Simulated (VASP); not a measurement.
**CaPd2N2 with AM05: from relaxation to properties**

Wanted: the relaxed cell of CaPd2N2 and its properties. The steps: rough relaxation of the start cell, relaxing cell and atoms (AM05), density, ELF and potential (AM05), bands along the symmetry lines (AM05), density of states (AM05), band structure (AM05 + SOC) and core levels (AM05). The cell is invented: it takes the structure of a Materials Project entry for CaRu2N2 (space group 12 there), with some of its atoms replaced by other elements, volume scaled by an estimate. It may not be a known or stable phase.

Calculated with VASP 6.6.1; AM05; plane waves and PAW (Pd, Ca_sv, N), in the first sound run; inputs show where later runs differ.

## Step 1: Set-up

Before any relaxation, the start is as follows. It takes space group C2/m (No. 12, monoclinic). Conventional cell: a = 5.639 Å, b = 3.272 Å, c = 7.218 Å, α = 90.00°, β = 90.97°, γ = 90.00°. Nearest to Pd lie 3 N at 2.03 Å. Nearest to Ca lie 6 N at 2.52 to 2.53 Å. N has 3 Pd at 2.03 Å and 3 Ca at 2.52 to 2.53 Å nearest. It derives from CaRu2N2. it takes the structure of a Materials Project entry for CaRu2N2 (space group 12 there), with some of its atoms replaced by other elements, volume scaled by an estimate. Farther neighbours and most contacts between anions are not listed.

As a file:

```cif
data_structure
_symmetry_space_group_name_H-M 'C2/m'
_symmetry_Int_Tables_number 12
_cell_length_a 5.6393
_cell_length_b 3.2721
_cell_length_c 7.2183
_cell_angle_alpha 90.000
_cell_angle_beta 90.970
_cell_angle_gamma 90.000
_cell_volume 133.18
loop_
_atom_site_label
_atom_site_type_symbol
_atom_site_symmetry_multiplicity
_atom_site_Wyckoff_symbol
_atom_site_fract_x
_atom_site_fract_y
_atom_site_fract_z
_atom_site_occupancy
Pd1 Pd 4 i 0.32294 0.00000 0.16209 1
Ca1 Ca 2 c 0.00000 0.00000 0.50000 1
N1 N 4 i 0.34001 0.00000 0.73314 1
```

## Step 2: Rough relaxation of the start cell

The start is only an estimate, so a cheap relaxation brings it near a minimum before any careful run. AM05 is built from the electron gas and the surface model, and does well on lattice constants.

Input file INCAR:

```
SYSTEM = CaPd2N2
PREC = Normal
ENCUT = 520
EDIFF = 1E-05
NELM = 60
ISMEAR = -1
SIGMA = 0.05
LREAL = .FALSE.
ALGO = Fast
GGA = AM
NBANDS = 26
LORBIT = 11
LWAVE = .FALSE.
LCHARG = .FALSE.
KPAR = 2
IBRION = 2
NSW = 40
ISIF = 3
EDIFFG = -0.04
```

Input file POSCAR:

```
CaPd2N2
1.0
    2.8196560000     -1.6360520000      0.0000000000
    2.8196560000      1.6360520000      0.0000000000
   -0.1222230000      0.0000000000      7.2172510000
Pd Ca N
2 1 2
Direct
    0.3229385000      0.3229385000      0.1620950000
    0.6770615000      0.6770615000      0.8379050000
    0.0000000000      0.0000000000      0.5000000000
    0.3400055000      0.3400055000      0.7331410000
    0.6599945000      0.6599945000      0.2668590000
```

Input file KPOINTS:

```
Automatic mesh
0
Gamma
6 6 3
0 0 0
```

PAW data sets: Pd, Ca_sv and N (PBE family, release 64).

The run is started by

```console
> mpirun -np 2 vasp_std
```

Then come: relaxing cell and atoms (AM05); density, ELF and potential (AM05); bands along the symmetry lines (AM05); density of states (AM05); band structure (AM05 + SOC); core levels (AM05).

What does the calculation give for the relaxed volume?

With AM05, CaPd2N2 relaxes to 12.73 Å³/atom in space group P-3m1 and comes out as a metal. Bands along the symmetry lines (AM05): Of the bands kept, 3 cross the Fermi level on this path. Band structure (AM05 + SOC): Of the bands kept, 6 cross the Fermi level on this path (spinor bands, one electron each).

| Quantity | Value |
| --- | --- |
| relaxed volume | 12.73 Å³/atom |
| relaxed conventional cell a, b, c | 3.246, 3.246, 6.975 Å; angles 90.0, 90.0, 120.0° |
| band gap | none, a metal |
| band gap (AM05 + SOC) | none, a metal |
| shallowest level of the frozen cores | Pd1 4p, 51.1 eV deep |

LASPH was switched on together with spin-orbit coupling, so shifts put down to the coupling hold both changes. The k-sampling is coarse for a metal, so the Fermi level, pressures and the shape of the cell carry errors. No search among competing phases was made. All values are for a static lattice at zero temperature.

Measured cost of this study's runs, whether or not they are used above (VASP, CaPd2N2, 5 atoms, cutoff 520 eV), all on 2 MPI ranks of AMD EPYC 7R43 (Zen 3), shared host:

| run | level | k-mesh | runs | wall time |
| --- | --- | --- | --- | --- |
| cell relaxation | AM05 | 6×6×3 | 1 | 2.7 min |
| cell relaxation | AM05 | 8×8×3 | 1 | 5.6 min |
| SCF | AM05 | 8×8×4 | 2 | 35 to 37 s each |
| SCF and bands | AM05 | 8×8×4 | 1 | 2.3 min |
| SCF and DOS | AM05 | 12×12×5 | 1 | 99 s |
| SCF and bands | AM05, spin-orbit | 6×6×3 | 1 | 6.9 min |

[Lines on the potential files, build, host, timing and source positions are cut from VASP's logs without a mark.]

[Logs are printed without paths, hosts, clocks, repeated set-up lines and the standing remarks that a program may print on its own settings, such as how far it seeks lower states.]

[Hosts, paths, dates, database ids (printed as entryN), source tags and the programs' standing remarks are cut or masked in the printed files.]

[A measured line is paired with the nearest computed mode of its activity, which favours agreement.]

[In band tables of VASP the shares of atoms and orbitals are scaled to a sum of 1 inside the atoms' spheres.]
